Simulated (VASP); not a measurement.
A run of VASP 6.6.1:

File INCAR:

```
SYSTEM = BeSnP2
PREC = Accurate
ENCUT = 520
EDIFF = 1E-7
ISMEAR = 0
SIGMA = 0.1
LREAL = .FALSE.
LASPH = .TRUE.
NELM = 100
ALGO = Fast
ISIF = 2
LWAVE = .FALSE.
LCHARG = .TRUE.
GGA = PE
LELF = .TRUE.
LVHAR = .TRUE.
NBANDS = 36
```

File KPOINTS:

```
Automatic mesh
0
G
  6 6 6
  0 0 0
```

Contents of POSCAR:

```
BeSnP2
1.0
   -2.7211670000      2.7211670000      5.4387880000
    2.7211670000     -2.7211670000      5.4387880000
    2.7211670000      2.7211670000     -5.4387880000
Be Sn P
2 2 4
Direct
    0.2500000000      0.7500000000      0.5000000000
    0.5000000000      0.5000000000      0.0000000000
    0.7500000000      0.2500000000      0.5000000000
    0.0000000000      0.0000000000      0.0000000000
    0.5707570000      0.6250000000      0.4457570000
    0.8750000000      0.4292430000      0.0542430000
    0.3750000000      0.8207570000      0.9457570000
    0.1792430000      0.1250000000      0.5542430000
```

Potentials or basis: VASP PAW PBE potentials, release 64 (Be, Sn_d, P).

Run with:

```console
$ cat potpaw_PBE.64/Be/POTCAR potpaw_PBE.64/Sn_d/POTCAR potpaw_PBE.64/P/POTCAR > POTCAR
$ mpirun -np 1 vasp_std > vasp.out
```

Hardware: 1 thread of Intel(R) Xeon(R) Platinum 8488C (Sapphire Rapids), on a shared host.

How long does it take, and how much memory?

Wall time 5.2 min on 1 thread of Intel(R) Xeon(R) Platinum 8488C (Sapphire Rapids) (shared host), peak memory 0.43 GiB. Counts: scf iterations 17, k points 30.
